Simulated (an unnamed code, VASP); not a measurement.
**Al2O3 in two plane-wave programs**

Wanted: the spread between two codes on one cell, functional and k mesh. The cell is taken from a series of runs on this material, whose earlier steps may have relaxed, scaled, displaced or heated it; both programs get it as it stands.

Main program and level: unnamed code; plane waves, with VASP 6.6.1 beside it; HSE06.

**1. The structure**

The cell holds 120 atoms: 48 Al and 72 O. Cell: a = 9.617 Å, b = 9.617 Å, c = 13.125 Å, α = 90.0°, β = 90.0°, γ = 120.0°. It derives from Al2O3 (Al2O3 (R-3c)). Nearest the centre at fractional (0.833, 0.590, 0.583): O120 at 1.27 Å, O107 at 1.28 Å, Al45 at 1.53 Å, Al48 at 1.53 Å, O117 at 2.21 Å, Al13 at 2.33 Å, Al29 at 2.33 Å, O92 at 2.38 Å.

**2. The unnamed code: single point, HSE06**

The unnamed code runs on its default PAW (the set named soft_2) files.

With cell and atoms fixed, the geometry can't cause a difference; cores, projectors, grids and the points listed under the comparison can.

input.yaml reads:

```yaml
crystal:
  checkpoint: "../qp1_M1_trap.hrelax.run"
  host: checkpoint
basis:
  ecutwfc: 420
  xc_grid: 2
hamiltonian:
  xc: hse06
kpoints:
  mp_grid: { grid: [1, 1, 1] }
scf:
  occupations: { method: fixed }
  max_iter: 80
output:
  forces: true
  charged_corrections:
    epsilon: [3.32, 3.32, 3.29]
    static_epsilon: [10.26, 10.26, 12.61]
    defect_position: [0.833333, 0.590125, 0.583333]
  eigenvalues: true
  eigenstates: { localisation: true }
checkpoint:
  write: "../qp1_M1_trap.hyb.at_q0.run"
  compress: false
  write_wavefunctions: false
  write_every: 100000
```

The run is started by

```console
dft run input.yaml --threads 32 --pin off --max-ram 84787MiB --backend cuda --events-out ev --progress --plain --runs-dir out --max-vram 78GiB
```

Numbers of over 12 decimals in the logs are rounded to 6 here.

What it wrote:

```text
crystal.checkpoint: the structure is that of <dir>, a `relax` run, at its step 5: its result, under hse06 at a charge of 1 e; 120 atoms read, 0 with a starting moment; this deck's charge is 0 e; the starting moments of 2 of its atoms are not taken as saved; no density is read with it (checkpoint.read); crystal.structure_sha256 for this input is
exact exchange: scf.exx.singularity resolves to wigner_seitz, which cuts the screened interaction at the faces of the exchange supercell's Wigner-Seitz cell, so that each pair interacts once, at the shortest of its separations (the periodic images that this leaves out come, for a point-like exchange hole, to about 0.011 eV on a filled level). The cut falls within the interaction's reach, and what an exchange supercel
Engine: dft, aarch64-unknown-linux-gnu
Pseudopotentials: kind: paw
Pseudopotential: Al, paw, valence charge 3, recommended cutoff 420 eV (normal), Al.paw
Pseudopotential: O, paw, valence charge 6, recommended cutoff 420 eV (normal), O.paw
Functional definition: HSE06
  parameter a = 0.25
  parameter omega = 0.11/bohr
  exchange = pbe_x - a*pbe_x_sr(omega) + a*exact_x_sr(omega)
  correlation = pbe_c
davidson cushion auto → on  (no smearing: the cushion is to keep the highest requested band from converging to the state above it; pin scf.eigensolver.cushion to override)
device memory: the entry about to start is reckoned to put 3.5 GiB on a device that reports 182.5 GiB free (of which the cap on the GPU budget leaves the run 78.0 GiB)
GPU FFT provider: cuFFT
GPU libraries: cuBLAS 13.8.1, cuFFT 12.4.0, cuSOLVER 12.3.2
GPU matrix products: emulated (plane waves: as basis.precision tells), large ones in fixed point in workspaces of 1.00 GiB
Crystal: 120 atoms, lattice volume = 1051.274 Å³
Basis set: ecut = 420 eV, 20497 PW (Γ), exchange–correlation on 144×144×180 points (8 copies of the dense FFT grid, shifted against one another)
Bands: 408, of which v1, the nominal top of the filled ones, is band 288 counted from 1 (287 counted from 0)
Symmetry: 1 space group operations
Space group: P1 (ITA 1), of the structure as read, at distance tolerance 1.0e-4 Å
k-points: 1
Non-local potential: Al, projectors of the file, l = 0: 2, l = 1: 2, l = 2: 1
Non-local potential: O, projectors of the file, l = 0: 2, l = 1: 2, l = 2: 1
PAW form: soft (Blöchl's): semilocal exchange-correlation on the pseudo side does not see the compensation charge
PAW frozen core: Al, regenerated for the run's functional, and the local potential with it (the file was generated under x = pbe(κ = 0.804, μ = 0.219515), c = pbe(β = 0.066725))
PAW frozen core: O, regenerated for the run's functional, and the local potential with it (the file was generated under x = pbe(κ = 0.804, μ = 0.219515), c = pbe(β = 0.066725))
PAW one-centre angular grid: Al, 110 points (default); XC on 64 Gauss nodes
PAW one-centre angular grid: O, 110 points (default); XC on 96 Gauss nodes
Initial density: superposition of atomic densities (neutral atoms: chi_scale 0, normalization atom), corrected by the library's trained network
Initial wavefunctions: pseudopotential atomic-orbital guess
GPU buffer pool allocated for 466560 grid points (all kernels)
GPU transforms: local potential and band sums: pruned to the plane-wave sphere, on 72×72×90
Functional: x = pbe(κ = 0.804, μ = 0.219515), c = pbe(β = 0.066725), warm-up for x = pbe(κ = 0.804, μ = 0.219515) + 0.25 (exact − pbe) at short range (hse, ω = 0.207870 Å⁻¹), c = pbe(β = 0.066725); HSE06 as pw.x's `hse` composes it (authors' and Libxc's form: `xc: wpbeh`)
SCF iter   1: F=—  HF=-66834.879354 eV  |Δ(HF+E_count)|=         —  Δρ=1.59e-3  dr2=1.17e-2  Hψ=2308
preconditioner: auto → none  [insulator: Δε(μ)=5.854 eV  Ē_g=17.243 eV  n_scr=286 (ndim 8)  ℏωp=27.5 eV  f_vac=0.000]
SCF iter   2: F=-66834.927816 eV  HF=-66834.921031 eV  |Δ(HF+E_count)|=   4.17e-2  Δρ=7.80e-4  dr2=1.59e-3  Hψ=1776
SCF 1 stopped early in 2 iterations: F = -66834.927816 eV  dr2 = 1.59e-3
  greatest PAW one-centre occupation: 0.858 electrons in one spin orbital (limit 2), on the O atom at site 102 (counted from 0), in its partial waves of l = 0
device memory: the entry about to start is reckoned to put 4.4 GiB (of the 4.7 GiB reckoned in all, the device holds 0.3 GiB already) on a device that reports 182.2 GiB free (of which the cap on the GPU budget leaves the run 77.7 GiB)
GPU FFT provider: cuFFT
GPU libraries: cuBLAS 13.8.1, cuFFT 12.4.0, cuSOLVER 12.3.2
GPU matrix products: emulated (plane waves: as basis.precision tells), large ones in fixed point in workspaces of 1.00 GiB
Initial density: handed on by an earlier stage of this run
Initial wavefunctions: those handed on with the density
GPU buffer pool allocated for 466560 grid points (all kernels)
GPU transforms: local potential and band sums: pruned to the plane-wave sphere, on 72×72×90
Functional: x = pbe(κ = 0.804, μ = 0.219515) + 0.25 (exact − pbe) at short range (hse, ω = 0.207870 Å⁻¹), c = pbe(β = 0.066725); HSE06 as pw.x's `hse` composes it (authors' and Libxc's form: `xc: wpbeh`)
Exchange kernel: α = 0.2500, screened, ω = 0.2079 Å⁻¹, Wigner–Seitz truncation, v(0) = 900.4769 eV·Å³, q-mesh 1×1×1, nearest image of the exchange supercell L = 9.62 Å, pair-density grid 48×48×64, without the augmentation charges, whose exchange is taken in its separable form (sized by the pseudopotential files, 60×60×90 at the most), smooth part of the exact exchange by density-matrix convolution of real orbitals (p
Frozen-core exchange: fock
SCF iter   1: F=—  HF=-66850.548739 eV  |Δ(HF+E_count)|=         —  Δρ=7.50e-3  dr2=3.09e-1  Hψ=2256
preconditioner: auto → none  [insulator: Δε(μ)=7.669 eV  Ē_g=19.777 eV  n_scr=286 (ndim 8)  ℏωp=27.5 eV  f_vac=0.000]
SCF iter   2: F=—  HF=-66850.432017 eV  |Δ(HF+E_count)|=   1.17e-1  Δρ=3.88e-3  dr2=6.75e-2  Hψ=1428
SCF iter   3: F=—  HF=-66850.595561 eV  |Δ(HF+E_count)|=   1.64e-1  Δρ=1.47e-3  dr2=2.35e-2  Hψ=1281
SCF iter   4: F=—  HF=-66850.588980 eV  |Δ(HF+E_count)|=   6.58e-3  Δρ=5.63e-4  dr2=3.27e-3  Hψ=1279
iter 5 solved again at ethr=1.12e-8 eV; its pass at ethr=4.55e-7 eV (dr2=6.44e-5 eV) is discarded
SCF iter   5: F=—  HF=-66850.588050 eV  |Δ(HF+E_count)|=   9.31e-4  Δρ=9.11e-5  dr2=2.00e-4  Hψ=2182
eigensolver tolerance schedule: the retry pair's looser diagonalisation over-reported the residual by 0.18 of it (diagonalisation noise at 0.19 of the residual, at the tolerance the schedule requests for it); recorded, not acted on — ethr = c·dr2/N_el stays at c = 1.0e-1
SCF iter   6: F=—  HF=-66850.589429 eV  |Δ(HF+E_count)|=   1.38e-3  Δρ=1.02e-4  dr2=9.97e-5  Hψ=1518
SCF iter   7: F=-66850.589398 eV  HF=-66850.589401 eV  |Δ(HF+E_count)|=   2.81e-5  Δρ=2.10e-5  dr2=7.03e-6  Hψ=1231
SCF 2 stopped early in 7 iterations: F = -66850.589398 eV  dr2 = 7.03e-6
  Residual-converged pass: ⟨swp⟩=3.0  Hψ=1041  notcnv=0  max |occ|·‖R‖ = 5.4e-6 eV (tolerance 6.7e-6 eV)  dr2=7.02e-6  dr2_onsite=2.41e-7  max |Δocc| = 0.0e0
  greatest PAW one-centre occupation: 0.861 electrons in one spin orbital (limit 2), on the O atom at site 102 (counted from 0), in its partial waves of l = 0
hybrid outer 1: dexx = +1.939e-1 eV, tail = 1.95e-4 eV
GPU FFT provider: cuFFT
GPU libraries: cuBLAS 13.8.1, cuFFT 12.4.0, cuSOLVER 12.3.2
GPU matrix products: emulated (plane waves: as basis.precision tells), large ones in fixed point in workspaces of 1.00 GiB
GPU buffer pool allocated for 466560 grid points (all kernels)
GPU transforms: local potential and band sums: pruned to the plane-wave sphere, on 72×72×90
Exchange kernel: α = 0.2500, screened, ω = 0.2079 Å⁻¹, Wigner–Seitz truncation, v(0) = 900.4769 eV·Å³, q-mesh 1×1×1, nearest image of the exchange supercell L = 9.62 Å, pair-density grid 48×48×64, without the augmentation charges, whose exchange is taken in its separable form (sized by the pseudopotential files, 60×60×90 at the most), smooth part of the exact exchange by density-matrix convolution of real orbitals (p
Frozen-core exchange: fock
SCF iter   1: F=—  HF=-66850.588531 eV  |Δ(HF+E_count)|=         —  Δρ=4.09e-5  dr2=1.03e-5  Hψ=1085
preconditioner: auto → none  [insulator: Δε(μ)=7.695 eV  Ē_g=19.770 eV  n_scr=286 (ndim 8)  ℏωp=27.5 eV  f_vac=0.000]
SCF iter   2: F=—  HF=-66850.588530 eV  |Δ(HF+E_count)|=   9.98e-7  Δρ=1.23e-5  dr2=4.66e-7  Hψ=1391
SCF iter   3: F=—  HF=-66850.588531 eV  |Δ(HF+E_count)|=   1.73e-6  Δρ=6.14e-6  dr2=2.82e-7  Hψ=1536
SCF iter   4: F=—  HF=-66850.588531 eV  |Δ(HF+E_count)|=   5.81e-8  Δρ=2.93e-6  dr2=7.69e-8  Hψ=1257
SCF iter   5: F=-66850.588531 eV  HF=-66850.588531 eV  |Δ(HF+E_count)|=   1.88e-8  Δρ=5.64e-7  dr2=2.74e-9  Hψ=1002
SCF 3 converged in 5 iterations: F = -66850.588531 eV  dr2 = 2.74e-9
  Residual-converged pass: ⟨swp⟩=2.0  Hψ=778  notcnv=0  max |occ|·‖R‖ = 1.8e-6 eV (tolerance 3.4e-6 eV)  dr2=2.49e-9  dr2_onsite=1.47e-10  max |Δocc| = 0.0e0
hybrid outer 2: dexx = +1.722e-6 eV, tail = 3.44e-8 eV, Δε = 6.61e-4 eV (about 9.01e-6 eV left of the loop's levels), ΔF = 1.43e-3 eV/Å (tail 1.27e-4)
hybrid SCF converged: 2 outer / 12 inner (+2 warm-up), last move |dexx| = 1.72e-6 eV, tail = 3.44e-8 eV
Stability not checked: this state was not tested for a lower state beside it, because the functional holds exact exchange (a hybrid, or Hartree-Fock), whose exchange loop this test does not read (fock_operator; see scf.lower_state_search)
Free energy (F): -66850.588532 eV
Frozen-core exchange: fock
Harris-Foulkes:  -66850.588532 eV  (|F-HF|=1.78e-9)
Internal energy: -66850.588532 eV  (E = F + TS)
E sigma→0 (E₀):  -66850.588532 eV
Fermi energy:    6.096904 eV
--- Per-component energies (eV) ---
  E_band       = -394.885170
  E_kinetic    = 14212.670536
  E_local      = -24110.525282  (includes V_loc(G=0)·N_el)
  E_nonlocal   = 3781.511712
  E_hartree    = 8966.580473
  E_xc         = -5920.061972
  E_vxc        = -6669.865232  (∫ρ·V_xc dr)
  E_exx        = -1629.019564  (= α·E_x^exact, valence–valence)
  E_paw        = -33666.296197  (= ΣΔE_a)
  E_vpaw       = -2283.980884  (= ΣTr[D̂ρ^β])
  E_aug_tail   = 0.180063  (compensation charges beyond the density's cutoff)
  E_ewald      = -28481.556078
  E_core_change = -4.072218  (= ΣΔE_core)
  E_smearing   = -0.000000  (= −TS)
  E_closure    = -0.000004  (closes the sum)
  Σ components = -66850.588532   (vs F -66850.588532, Δ=0.00e0)
--- Forces (eV/Å), atoms counted from 1 ---
  atom   1  Al    -0.00147157    -0.00520550     0.02385114
  atom   2  Al     0.00605187    -0.01119828     0.02799883
  atom   3  Al     0.00861021     0.00265611     0.02478155
  atom   4  Al     0.00105410     0.00449251    -0.02798229
  atom   5  Al     0.00184179    -0.00799128    -0.02814185
  atom   6  Al     0.00267097     0.00630952    -0.02682806
  [... 114 more lines of this table ...]
  max |Σ_I F_I| component: 5.48e-5 eV/Å
--- Band table (eV) ---
  k-point 0: bands = ["-14.5317", "-14.0588", "-14.0587", "-13.4877", "-13.4868", "-13.4856", "-13.4855", "-13.4845", "-13.4844", "-13.3645", "-13.3630", "-13.3627", "-13.1176", "-13.1169", "-13.1165"
```

It took 7.5 s on 1 × NVIDIA GB200 (shared by up to 2 runs) with 32 threads of Arm Neoverse V2, shared host; peak memory 2 GiB.

The column dr2 measures how far the density is from self-consistency, as an energy; F and HF (Harris–Foulkes) agree once it is small.

**3. VASP: single point, HSE06**

The same cell, functional and mesh now go to VASP, with its own data sets.

Lines of VASP's logs that name or quote its potential files are left out.

The run reads the wave functions of an earlier VASP run, which isn't shown here.

INCAR reads:

```
SYSTEM = Al2O3
PREC = Accurate
ENCUT = 520
EDIFF = 1E-06
NELM = 100
ISMEAR = 0
SIGMA = 0.01
LREAL = Auto
ALGO = Normal
LHFCALC = .TRUE.
AEXX = 0.25
GGA = PE
HFSCREEN = 0.208
LASPH = .TRUE.
NBANDS = 372
PRECFOCK = Fast
LORBIT = 11
LWAVE = .FALSE.
LCHARG = .FALSE.
ISIF = 2
```

POSCAR reads:

```
Al2O3
1.0
    9.6171201352      0.0000000000      0.0000000000
   -4.8085600676      8.3286703483      0.0000000000
    0.0000000000      0.0000000000     13.1248717635
Al O
48 72
Direct
    0.9997700000      0.9998400000      0.6480200000
    0.1663800000      0.3331500000      0.3146700000
[... 7 atom lines left out ...]
    0.9997500000      0.9997400000      0.3521100000
[... 2 atom lines left out ...]
    0.9997700000      0.4998600000      0.6479900000
    0.1664100000      0.8331500000      0.3146900000
[... 1 atom line left out ...]
    0.9997300000      0.4997500000      0.8521000000
    0.1663700000      0.8331100000      0.5188000000
[... 2 atom lines left out ...]
    0.1664500000      0.8331400000      0.8146900000
[... 1 atom line left out ...]
    0.9997600000      0.4997900000      0.3521200000
[... 3 atom lines left out ...]
    0.6663900000      0.3331300000      0.3146600000
[... 2 atom lines left out ...]
    0.6664100000      0.3331500000      0.5187900000
[... 2 atom lines left out ...]
    0.6664000000      0.3331300000      0.8146800000
    0.8331100000      0.1664700000      0.4813300000
[... 2 atom lines left out ...]
    0.8331000000      0.1664300000      0.6854400000
    0.4997800000      0.4998100000      0.6480000000
[... 2 atom lines left out ...]
    0.4997200000      0.4998200000      0.8521300000
    0.6663900000      0.8331100000      0.5187800000
[... 3 atom lines left out ...]
    0.8330900000      0.6664400000      0.4813400000
    0.4997600000      0.4997700000      0.3521200000
[... 1 atom line left out ...]
    0.8330800000      0.6664500000      0.6854600000
    0.0132900000      0.3331100000      0.4167200000
[... 3 atom lines left out ...]
    0.1799500000      0.0133200000      0.5834300000
[... 4 atom lines left out ...]
    0.9997500000      0.3466100000      0.7500900000
[... 4 atom lines left out ...]
    0.3330900000      0.3196100000      0.5834000000
[... 2 atom lines left out ...]
    0.4862400000      0.1664500000      0.5833800000
    0.0132900000      0.8331000000      0.4167500000
[... 3 atom lines left out ...]
    0.1799000000      0.5132600000      0.5834500000
[... 1 atom line left out ...]
    0.1529300000      0.6529600000      0.7500300000
[... 2 atom lines left out ...]
    0.9997500000      0.8466300000      0.7501000000
    0.1664100000      0.6799400000      0.4167700000
[... 3 atom lines left out ...]
    0.3330900000      0.8196100000      0.5833500000
[... 2 atom lines left out ...]
    0.4861900000      0.6664500000      0.5834100000
    0.5132900000      0.3331300000      0.4167500000
[... 1 atom line left out ...]
    0.8466200000      0.9997900000      0.7500700000
[... 3 atom lines left out ...]
    0.6529500000      0.1529900000      0.7500400000
    0.8195700000      0.4862700000      0.4167100000
[... 1 atom line left out ...]
    0.4997700000      0.3466300000      0.7500300000
    0.6664000000      0.1799300000      0.4167500000
[... 3 atom lines left out ...]
    0.8331100000      0.3196400000      0.5833600000
[... 5 atom lines left out ...]
    0.8466100000      0.4997700000      0.7500600000
[... 1 atom line left out ...]
    0.6799700000      0.5133400000      0.5833900000
[... 1 atom line left out ...]
    0.6528800000      0.6529100000      0.7500400000
    0.8196100000      0.9863200000      0.4167100000
[... 2 atom lines left out ...]
    0.6664200000      0.6799700000      0.4167600000
[... 3 atom lines left out ...]
    0.8330900000      0.8196500000      0.5834000000
[... 2 atom lines left out ...]
    0.9861800000      0.6664600000      0.5834000000
```

KPOINTS reads:

```
Automatic mesh
0
Gamma
1 1 1
0 0 0
```

The projector-augmented-wave data sets are Al and O (PBE family, release 64).

The run is started by

```console
export OMP_NUM_THREADS=3
mpirun -np 1 vasp_gam
```

What it wrote:

```text
[banner, memory and clock lines left out]
running    1 mpi-ranks, on    1 nodes
[...]
Offloading initialized ...    1 GPUs detected
[...]
LDA part: xc-table for (Slater+PW92), standard interpolation
 found WAVECAR, reading the header
 POSCAR, INCAR and KPOINTS ok, starting setup
[...]
reading WAVECAR
 the WAVECAR file was read successfully
 initial charge from wavefunction
 entering main loop
       N       E                     dE             d eps       ncg     rms          rms(c)
DAV:   1    -0.108228124275E+04   -0.10823E+04   -0.26078E+01   904   0.866E+00    0.467E+01
DAV:   2    -0.108247478596E+04   -0.19354E+00   -0.77775E-01   968   0.149E+00    0.349E+01
DAV:   3    -0.108242834799E+04    0.46438E-01   -0.41140E-02   864   0.329E-01    0.222E+01
DAV:   4    -0.108241478769E+04    0.13560E-01   -0.93157E-03   856   0.154E-01    0.134E+01
[...]
DAV:  10    -0.108240788995E+04    0.11967E-04   -0.71990E-06   856   0.569E-03    0.515E-01
DAV:  11    -0.108240788728E+04    0.26647E-05   -0.24001E-06   600   0.356E-03    0.302E-01
DAV:  12    -0.108240788686E+04    0.42354E-06   -0.12946E-06   544   0.273E-03
   1 F= -.10824079E+04 E0= -.10824079E+04  d E =-.585126E-37
```

Parts of OUTCAR (step 3):

```text
  FREE ENERGIE OF THE ION-ELECTRON SYSTEM (eV)
  ---------------------------------------------------
  free  energy   TOTEN  =     -1082.4078868587 eV

  energy  without entropy=    -1082.4078868587  energy(sigma->0) =    -1082.40788686
```

The run ends at a pressure of -8.35 GPa, with forces up to 0.056 eV/Å.

**4. Comparison**

Known differences besides the potentials themselves: exact exchange at q = 0 is treated differently, which shows on coarse meshes; VASP keeps PBE cores, the unnamed code makes them for the functional; fixed occupations in the unnamed code, narrow Gaussian smearing in VASP; the cutoff is 420 eV in the unnamed code and 520 eV in VASP (PREC = Accurate, projectors in real space); VASP takes a coarser grid for exact exchange (PRECFOCK = Fast). Total energies have different zeros and are not compared.

Compared:

```
              quantity  unnamed  VASP  difference
gap on the k mesh (eV)   7.694  7.674      +0.020
```

Forces on 10 of the 120 atoms, those with the largest forces and the largest differences (eV/Å; atoms numbered as in POSCAR):

```
atom        unnamed x, y, z           VASP x, y, z
 Al6   0.003, 0.006, -0.027   0.001, 0.005, -0.007
Al18   0.000, 0.002, -0.027   0.000, 0.000, -0.007
Al30   0.008, 0.005, -0.028   0.007, 0.003, -0.008
 O54   0.026, 0.048, -0.004   0.027, 0.049, -0.005
 O70   0.028, 0.046, -0.001    0.024, 0.039, 0.008
 O71   0.031, 0.048, -0.008   0.026, 0.043, -0.019
 O91  -0.029, -0.048, 0.004  -0.027, -0.046, 0.003
O108   0.028, 0.043, -0.004   0.031, 0.044, -0.006
O110  -0.028, -0.048, 0.002  -0.025, -0.043, 0.012
O117   0.027, -0.046, 0.001  0.023, -0.040, -0.009
```

The forces differ by 7.8 meV/Å r.m.s., which is 37.3 % of the r.m.s. force of 0.021 eV/Å (both taken over all components). A gap on the mesh is an upper bound, since the band edges may lie between its points. VASP's last cycles still show a density residual of 3e-02, so its state may not be settled.

**5. Summary of results**

```json
{
 "difference in gap on the k mesh (single point, HSE06)": "0.020 eV",
 "r.m.s. force difference (single point, HSE06)": "7.8 meV/Å"
}
```

The r.m.s. force difference is 7.8 meV/Å (single point, HSE06), within the 12 meV/Å picked in this series as the mark of a large difference. Such differences can come from data sets, numerical settings and the points named under the comparisons, not from the functional's error against experiment.

[Lines on the potential files, build, host, timing and source positions are cut from VASP's logs without a mark.]

[Logs are printed without paths, hosts, clocks, repeated set-up lines and the standing remarks that a program may print on its own settings, such as how far it seeks lower states.]

[Hosts, paths, dates, database ids (printed as entryN), source tags and the programs' standing remarks are cut or masked in the printed files.]

[VASP runs that did not converge can be left out without a line of their own.]
